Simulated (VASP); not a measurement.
# LaAs (Fm-3m) in VASP: single point with PBEsol

Aim: the single point of LaAs with PBEsol.

Program: VASP 6.6.1. These are calculated values, not measurements. Logs are shortened: lines on timing, memory, paths and dates and some standing lists are left out, and cuts for length are marked.

### Step 1. The cell of the first run

Symmetry: Fm-3m, No. 225, cubic system. The conventional cell has a = 6.151 Å, b = 6.151 Å, c = 6.151 Å, α = 90.00°, β = 90.00°, γ = 90.00°. La (site symmetry m-3m) has 6 As at 3.08 Å within 4.0 Å. As (site symmetry m-3m) has 6 La at 3.08 Å within 4.0 Å.

### Step 2. Single point, PBEsol

Input file INCAR:

```
SYSTEM = LaAs
  PREC = Accurate
  ENCUT = 500
  EDIFF = 1E-6
  ISMEAR = 1
  SIGMA = 0.15
  LREAL = .False.
  LASPH = .True.
  NELM = 200
  ALGO = Normal
  ISIF = 2
  LWAVE = .False.
  LCHARG = .False.
  GGA = PS
  NBANDS = 15
  GGA_COMPAT = .False.
  LMAXMIX = 6
```

Input file KPOINTS:

```
regular mesh
0
Gamma
  7 7 7
  0 0 0
```

Input file POSCAR:

```
LaAs
1.0
    0.0000000000      3.0755000000      3.0755000000
    3.0755000000      0.0000000000      3.0755000000
    3.0755000000      3.0755000000      0.0000000000
La As
1 1
Direct
    0.5000000000      0.5000000000      0.5000000000
    0.0000000000      0.0000000000      0.0000000000
```

Potentials or basis: VASP PAW PBE potentials, release 64 (La, As).

Run with:

```console
$ cat potpaw_PBE.64/La/POTCAR potpaw_PBE.64/As/POTCAR > POTCAR
$ mpirun -np 1 vasp_std > vasp.out
```

OUTCAR:

```text
SYSTEM = LaAs
   PREC = Accurate
   ENCUT = 500
   EDIFF = 1E-6
   ISMEAR = 1
   LREAL = .False.
   LASPH = .True.
   NELM = 200
   ISIF = 2
   GGA = PS

 ion  position               nearest neighbor table
   1  0.500  0.500  0.500-   2 3.08   2 3.08   2 3.08   2 3.08   2 3.08   2 3.08
   2  0.000  0.000  0.000-   1 3.08   1 3.08   1 3.08   1 3.08   1 3.08   1 3.08

  LATTYP: Found a face centered cubic cell.
 ALAT       =     6.1510000000

  Lattice vectors:

 A1 = (   0.0000000000,   3.0755000000,   3.0755000000)
 A2 = (   3.0755000000,   0.0000000000,   3.0755000000)
 A3 = (   3.0755000000,   3.0755000000,   0.0000000000)

Analysis of symmetry for initial positions (statically):
=====================================================================
 Subroutine PRICEL returns:
 Original cell was already a primitive cell.

 Routine SETGRP: Setting up the symmetry group for a
 face centered cubic supercell.

 Subroutine GETGRP returns: Found 48 space group operations
 (whereof 48 operations were pure point group operations)
 out of a pool of 48 trial point group operations.

The static configuration has the point symmetry O_h .

Analysis of symmetry for dynamics (positions and initial velocities):
=====================================================================
 Subroutine PRICEL returns:
 Original cell was already a primitive cell.

 Routine SETGRP: Setting up the symmetry group for a
 face centered cubic supercell.

 Subroutine GETGRP returns: Found 48 space group operations
 (whereof 48 operations were pure point group operations)
 out of a pool of 48 trial point group operations.

The dynamic configuration has the point symmetry O_h .

 Subroutine INISYM returns: Found 48 space group operations
 (whereof 48 operations are pure point group operations),
 and found     1 'primitive' translations

----------------------------------------------------------------------------------------

                                     Primitive cell

  volume of cell :      58.1805

  direct lattice vectors                    reciprocal lattice vectors
     0.000000000  3.075500000  3.075500000    -0.162575191  0.162575191  0.162575191
     3.075500000  0.000000000  3.075500000     0.162575191 -0.162575191  0.162575191
     3.075500000  3.075500000  0.000000000     0.162575191  0.162575191 -0.162575191

  length of vectors
     4.349413811  4.349413811  4.349413811     0.281588491  0.281588491  0.281588491

  position of ions in fractional coordinates (direct lattice)
     0.500000000  0.500000000  0.500000000
[... 83 lines left out ...]
   PSTRESS=    0.0 pullay stress
   NELECT =      16.0000    total number of electrons
   NUPDOWN=      -1.0000    fix difference up-down
   EMIN   =  10.00;   EMAX   =-10.00  energy-range for DOS
   EFERMI =   0.00;   METHOD = LEGACY
   ISMEAR =     1;   SIGMA  =   0.15  broadening in eV -4-tet -1-fermi 0-gaus
   EFERMI_NEDOS =   21; number of points for ismear=-14 and -15
   IALGO  =     38    algorithm
   IMIX   =      4    mixing-type and parameters
     AMIX     =   0.40;   BMIX     =  1.00
     AMIX_MAG =   1.60;   BMIX_MAG =  1.00
  volume/ion in A,a.u.               =      29.09       196.31
  Fermi-wavevector in a.u.,A,eV,Ry     =   1.064606  2.011814 15.420665  1.133387
  Thomas-Fermi vector in A             =   2.200131
   LORBIT       =      0    0 simple, 1 ext, 2 COOP (PROOUT), +10 PAW based schemes
   GGA     = PS    functional components
   LHFCALC =     F    Hartree Fock is set to
   AEXX    =    0.0000 exact exchange contribution
   IVDW    =     0    specifies the selected vdW correction
   LEPSILON=     F    determine dielectric tensor
   LRPA    =     F    only Hartree local field effects (RPA)
 non-spin polarized calculation
 Methfessel and Paxton  Order N= 1 SIGMA  =   0.15
  energy-cutoff  :      500.00
  volume of cell :       58.18
 maximum number of plane-waves:      1492
   NGX = 15   NGY = 15   NGZ = 15

 number of electron      16.0000001 magnetization

 Free energy of the ion-electron system (eV)
  ---------------------------------------------------
  ext. energy  EPLUGINS =         0.00000000
  ---------------------------------------------------
  free energy    TOTEN  =       -13.52461654 eV

  energy without entropy =      -13.52450753  energy(sigma->0) =      -13.52458020

 E-fermi :   5.7836     XC(G=0):  -9.7780

 val. band max:        5.7321299904   @ k =   0.4286   0.4286   0.0000
 cond. band min:       5.9916484925   @ k =   0.0000   0.0000   0.0000
 fundamental gap:      0.2595185022
 Fermi energy:         5.7835824299

 k-point     1 :       0.0000    0.0000    0.0000
  band No.  band energies     occupation
      1     -26.1462      2.00000
      2      -9.7041      2.00000
      3      -9.7041      2.00000
      4      -9.7041      2.00000
      5      -4.0086      2.00000
      6       5.9916     -0.06447
      7       5.9916     -0.06447
      8       5.9916     -0.06447
      9       7.4796     -0.00000
     10       7.4796     -0.00000
     11       7.4796     -0.00000
     12       8.3194     -0.00000
     13       8.3844     -0.00000
     14       8.3844     -0.00000
[... 329 lines left out ...]
      2     -10.0354      2.00000
      3     -10.0173      2.00000
      4      -9.8604      2.00000
      5      -3.2486      2.00000
      6       3.9843      2.00000
      7       4.6756      2.00000
      8       4.7061      2.00000
      9       7.6980     -0.00000
     10       8.1989     -0.00000
     11       8.6063     -0.00000
     12       8.6483     -0.00000
     13       8.7130     -0.00000
     14       8.7848      0.00000
     15       8.8274      0.00000

------------------------ aborting loop because EDIFF is reached ----------------------------------------

  FORCE on cell =-STRESS in cart. coord.  units (eV):
  Direction    XX          YY          ZZ          XY          YZ          ZX
  --------------------------------------------------------------------------------------
  -------------------------------------------------------------------------------------
  Total       -0.4793220     -0.4793220     -0.4793220      0.0000000      0.0000000     -0.0000000
  in kB      -13.1995986    -13.1995986    -13.1995986      0.0000000      0.0000000     -0.0000000
  external PRESSURE =     -13.1995986 kB  Pullay stress =       0.0000000 kB

 VOLUME and BASIS-vectors are now :
 -----------------------------------------------------------------------------
  energy-cutoff  :      500.00
  volume of cell :       58.18
      direct lattice vectors                 reciprocal lattice vectors
     0.000000000  3.075500000  3.075500000    -0.162575191  0.162575191  0.162575191
     3.075500000  0.000000000  3.075500000     0.162575191 -0.162575191  0.162575191
     3.075500000  3.075500000  0.000000000     0.162575191  0.162575191 -0.162575191

 POSITION                                       TOTAL-FORCE (eV/Angst)
 -----------------------------------------------------------------------------------
      3.07550      3.07550      3.07550         0.000000      0.000000      0.000000
      0.00000      0.00000      0.00000        -0.000000     -0.000000     -0.000000
 -----------------------------------------------------------------------------------
    total drift:                                0.000000     -0.000000      0.000000

  FREE ENERGIE OF THE ION-ELECTRON SYSTEM (eV)
  ---------------------------------------------------
  free  energy   TOTEN  =       -13.5246165410 eV

  energy  without entropy=      -13.5245075311  energy(sigma->0) =      -13.52458020
```

Run time: 13 s. Hardware: 1 thread of AMD EPYC 9R45 (Zen 5), shared host; peak memory 0.16 GiB.

Results:

```
Free energy            : -13.5246 eV
Pressure               : -1.3 GPa
Band gap on the k mesh : zero (bands 8 and 9 overlap by 0.26 eV)
```

Caveat: the PAW data sets were made with another functional, which shifts forces and pressure a little; spin-orbit coupling is left out, which moves the levels of the heavy elements.
